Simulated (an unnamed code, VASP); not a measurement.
# Sb (Antimony) in two plane-wave programs, part 2 of 2

Aim: how closely do two programs agree when they are given the same cell, functional and k mesh? The structure shown is the end of the unnamed-code relaxation below.

VASP 6.6.1 and the unnamed code.

So far. Step 3 (VASP: single point, LDA, pair 1): The run ends at a pressure of 0.01 GPa, with forces up to 0.069 eV/Å.

## Step 6: VASP: single point, LDA, pair 2

Level of this step: LDA; plane waves and PAW (Sb) (VASP).

The same cell, functional (in two slightly different forms), mesh and smearing now go to VASP, with its own data sets.

Input file INCAR:

```
SYSTEM = Sb
PREC = Accurate
ENCUT = 500
EDIFF = 1E-06
NELM = 120
ISMEAR = 1
SIGMA = 0.2
LREAL = .FALSE.
ALGO = Normal
GGA = CA
NBANDS = 11
LORBIT = 11
LWAVE = .FALSE.
LCHARG = .FALSE.
ISIF = 2
LASPH = .TRUE.
GGA_COMPAT = .FALSE.
KPAR = 2
```

Input file POSCAR:

```
Sb
1.0
    2.1336279889      1.2318506938      3.7639331341
   -2.1336279889      1.2318506938      3.7639331341
    0.0000000000     -2.4637013875      3.7639331341
Sb
2
Direct
    0.2345304544      0.2345304540      0.2345304544
    0.7654695456      0.7654695460      0.7654695456
```

Input file KPOINTS:

```
Automatic mesh
0
Gamma
12 12 12
0 0 0
```

The projector-augmented-wave data sets are Sb (LDA family, release 64).

Started as:

```bash
mpirun -np 2 vasp_std
```

Numbers of over 12 decimals in the logs are rounded to 6 here.

What it wrote:

```text
[... set-up lines as in an earlier step ...]
 entering main loop
       N       E                     dE             d eps       ncg     rms          rms(c)
DAV:   1     0.370969937798E+02    0.37097E+02   -0.35282E+03  4158   0.697E+02
DAV:   2    -0.753158515802E+01   -0.44629E+02   -0.43386E+02  5715   0.114E+02
DAV:   3    -0.962561381626E+01   -0.20940E+01   -0.20648E+01  5012   0.281E+01
DAV:   4    -0.964637203474E+01   -0.20758E-01   -0.20746E-01  4748   0.326E+00
[...]
DAV:   8    -0.961981156729E+01   -0.12186E-04   -0.22707E-04  4677   0.109E-01    0.180E-02
DAV:   9    -0.961981571104E+01   -0.41438E-05   -0.15304E-05  4782   0.240E-02    0.649E-03
DAV:  10    -0.961981535968E+01    0.35136E-06   -0.16467E-06  2974   0.723E-03
   1 F= -.96198154E+01 E0= -.96204268E+01  d E =0.183422E-02
```

Parts of OUTCAR (step 6):

```text
  Total        0.1168589      0.1168589     -0.3553374      0.0000000     -0.0000000     -0.0000000
  in kB        3.1542969      3.1542969     -9.5913904      0.0000000     -0.0000000     -0.0000000
  external PRESSURE =      -1.0942655 kB  Pullay stress =       0.0000000 kB

 POSITION                                       TOTAL-FORCE (eV/Angst)
 -----------------------------------------------------------------------------------
      0.00000     -0.00000      2.64827         0.000000      0.000000      0.071735
     -0.00000      0.00000      8.64353         0.000000     -0.000000     -0.071735
 -----------------------------------------------------------------------------------
    total drift:                               -0.000000      0.000000     -0.000000

  FREE ENERGIE OF THE ION-ELECTRON SYSTEM (eV)
  ---------------------------------------------------
  free  energy   TOTEN  =        -9.6198153597 eV

  energy  without entropy=       -9.6216495749  energy(sigma->0) =       -9.62042676

[... 1 part as in an earlier step ...]

[... 2 further parts left out ...]
[key lines of the parts left out:]
E-fermi :   7.3607
```

The run ends at a pressure of -0.11 GPa, with forces up to 0.072 eV/Å.

## Step 7: Side by side

What differs besides the data sets and the points named for the pairs above, as far as they apply: the data sets hold 30 valence electrons in the unnamed code (on its PAW soft_1 files) and 10 in VASP. Total energies have different zeros and are not compared.

Both answers:

| quantity | unnamed code | VASP | difference |
| --- | --- | --- | --- |
| pressure (GPa) | -0.39 | -0.11 | -0.28 |

Forces (eV/Å; atoms numbered as in POSCAR):

```
atom      unnamed x, y, z          VASP x, y, z
 Sb1  0.000, 0.000, 0.000   0.000, 0.000, 0.072
 Sb2  0.000, 0.000, 0.000  0.000, 0.000, -0.072
```

The forces differ by 41 meV/Å r.m.s., where the r.m.s. force is 0.000 eV/Å in the unnamed code and 0.041 eV/Å in VASP: the atoms lie near their places of rest in the unnamed code, so a percentage would say little (all taken over all components).

## Step 8: unnamed code: relaxation, LDA

This run makes the geometry at which the two programs are then compared. The cell compared in this pair holds 59.66 Å³, against 59.36 Å³ for the pair before.

The structure compared here is the end of the unnamed-code relaxation.

Input file input.yaml:

```yaml
crystal:
  lattice:
    - [2.1336279889, 1.2318506938, 3.8004761742]
    - [-2.1336279889, 1.2318506938, 3.8004761742]
    - [0.0, -2.4637013875, 3.8004761742]
  atoms:
    - { symbol: Sb, position: [0.2345304544, 0.234530454, 0.2345304544] }
    - { symbol: Sb, position: [0.7654695456, 0.765469546, 0.7654695456] }
  conventional_axes: [[1, -1, 0], [0, 1, -1], [1, 1, 1]]
kpoints:
  mp_grid: { grid: [12, 12, 12] }
hamiltonian:
  xc: lda
  pseudopotentials: { kind: paw, paw: { folder: soft_1 }, xc_functional: pbe }
scf:
  occupations: { method: methfessel_paxton, width: 0.2 }
output:
  forces: true
  stress: true
  eigenvalues: true
relax:
  adjacent_minimum: "off"
  f_tol: 0.001
  max_steps: 60
  cell: { stress_tol: 0.01, fix: [c, angles] }
```

Started as:

```bash
dft run input.yaml --threads 4 --pin off --max-ram 10240MiB --backend cpu --events-out ev --progress --plain --runs-dir out
```

What it wrote:

```text
[...]
Crystal: 2 atoms, lattice volume = 59.933 Å³
Basis set: ecut = 420 eV, 1183 PW (Γ)
Bands: 19, of which v1, the nominal top of the filled ones, is band 15 counted from 1 (14 counted from 0)
Symmetry: 4 space group operations
k-points: 476 of 1728
[...]
k-point 475: bands = [... 11 lower, 0.9989, 8.9903, 8.9903, 9.8545, 10.3904, 10.3904, 11.3660, 17.1178]
--- Relaxed structure (4 steps of the walk, 4 accepted, 1 SCFs on fresh bases) ---
[...]
cell:  # Å, volume = 59.6559 Å³
    - [2.128690, 1.229000, 3.800476]
    - [-2.128690, 1.229000, 3.800476]
    - [0, -2.457999, 3.800476]
  atoms:
    - { symbol: Sb, position: [0.234156, 0.234156, 0.234156] }
    - { symbol: Sb, position: [0.765844, 0.765844, 0.765844] }
[key lines of the parts left out:]
SCF converged after 5 iterations
Free energy (F): -12671.756394 eV
Fermi energy:    10.165418 eV
P = ⅓ Tr σ = -0.5017 GPa (-5.017 kbar)
```

Elapsed: 69 s, on 4 threads of Intel Xeon at 2.50GHz (Skylake/Cascade Lake), shared host; peak memory 0.75 GiB.

## Step 9: VASP: single point, LDA, pair 3

The same cell, functional (in two slightly different forms), mesh and smearing now go to VASP, with its own data sets.

INCAR is that of step 6.

Input file POSCAR:

```
Sb
1.0
    2.1286898743      1.2289996719      3.8004761742
   -2.1286898743      1.2289996719      3.8004761742
    0.0000000000     -2.4579993438      3.8004761742
Sb
2
Direct
    0.2341557605      0.2341557607      0.2341557605
    0.7658442395      0.7658442393      0.7658442395
```

KPOINTS is that of step 6.

Started as:

```bash
mpirun -np 2 vasp_std
```

What it wrote:

```text
[... set-up lines as in an earlier step ...]
 entering main loop
       N       E                     dE             d eps       ncg     rms          rms(c)
DAV:   1     0.363280169956E+02    0.36328E+02   -0.34964E+03  4158   0.694E+02
DAV:   2    -0.771708773130E+01   -0.44045E+02   -0.42688E+02  5945   0.113E+02
DAV:   3    -0.962478157214E+01   -0.19077E+01   -0.18937E+01  5051   0.275E+01
DAV:   4    -0.964180742655E+01   -0.17026E-01   -0.17018E-01  4728   0.310E+00
[...]
DAV:   8    -0.961461940624E+01   -0.12795E-04   -0.23234E-04  4650   0.110E-01    0.179E-02
DAV:   9    -0.961462362837E+01   -0.42221E-05   -0.15288E-05  4797   0.241E-02    0.660E-03
DAV:  10    -0.961462328632E+01    0.34205E-06   -0.15962E-06  2928   0.714E-03
   1 F= -.96146233E+01 E0= -.96151211E+01  d E =0.149352E-02
```

Hardware: 2 MPI ranks of AMD EPYC 7R43 (Zen 3), shared host.

OUTCAR, selected parts (step 9):

```text
  Total        0.1171541      0.1171541     -0.4764203      0.0000000     -0.0000000      0.0000000
  in kB        3.1464065      3.1464065    -12.7952089      0.0000000     -0.0000000      0.0000000
  external PRESSURE =      -2.1674653 kB  Pullay stress =       0.0000000 kB

 POSITION                                       TOTAL-FORCE (eV/Angst)
 -----------------------------------------------------------------------------------
     -0.00000      0.00000      2.66971         0.000000      0.000000      0.074535
      0.00000     -0.00000      8.73172         0.000000     -0.000000     -0.074535
 -----------------------------------------------------------------------------------
    total drift:                               -0.000000     -0.000000      0.000000

  FREE ENERGIE OF THE ION-ELECTRON SYSTEM (eV)
  ---------------------------------------------------
  free  energy   TOTEN  =        -9.6146232863 eV

  energy  without entropy=       -9.6161168052  energy(sigma->0) =       -9.61512113

[... 1 part as in an earlier step ...]

[... 2 further parts left out ...]
[key lines of the parts left out:]
E-fermi :   7.3005
```

The run ends at a pressure of -0.22 GPa, with forces up to 0.075 eV/Å.

## Step 10: Comparison

What differs besides the data sets and the points named for the pairs above, as far as they apply: the data sets hold 30 valence electrons in the unnamed code (on its PAW soft_1 files) and 10 in VASP. Total energies have different zeros and are not compared.

Both answers:

| quantity | unnamed code | VASP | difference |
| --- | --- | --- | --- |
| pressure (GPa) | -0.50 | -0.22 | -0.28 |

Forces (eV/Å; atoms numbered as in POSCAR):

```csv
atom,"unnamed code x, y, z","VASP x, y, z"
Sb1,"0.000, 0.000, 0.000","0.000, 0.000, 0.075"
Sb2,"0.000, 0.000, 0.000","0.000, 0.000, -0.075"
```

The forces differ by 43 meV/Å r.m.s., where the r.m.s. force is 0.000 eV/Å in the unnamed code and 0.043 eV/Å in VASP: the atoms lie near their places of rest in the unnamed code, so a percentage would say little (all taken over all components).

## Step 11: Results

- r.m.s. force difference (single point, LDA, pair 1): 40 meV/Å
- r.m.s. force difference (single point, LDA, pair 2): 41 meV/Å
- r.m.s. force difference (single point, LDA, pair 3): 43 meV/Å

What this shows: The r.m.s. force difference is 43 meV/Å (single point, LDA, pair 3), beyond the 12 meV/Å picked in this series as the mark of a large difference. The data sets hold unlike numbers of valence electrons (30 in the unnamed code and 10 in VASP), so part of the differences may come from the potentials. What causes the difference of the single point, LDA, pair 1 pair stays open here. What causes the difference of the single point, LDA, pair 2 pair stays open here. What causes the difference of the single point, LDA, pair 3 pair stays open here. 3 further pairs of this series are not shown here. How closely two codes agree says nothing of how well the functional describes the real material.

[Lines on the potential files, build, host, timing and source positions are cut from VASP's logs without a mark.]

[Logs are printed without paths, hosts, clocks, repeated set-up lines and the standing remarks that a program may print on its own settings, such as how far it seeks lower states.]

[Hosts, paths, dates, database ids (printed as entryN), source tags and the programs' standing remarks are cut or masked in the printed files.]

[VASP runs that did not converge can be left out without a line of their own.]
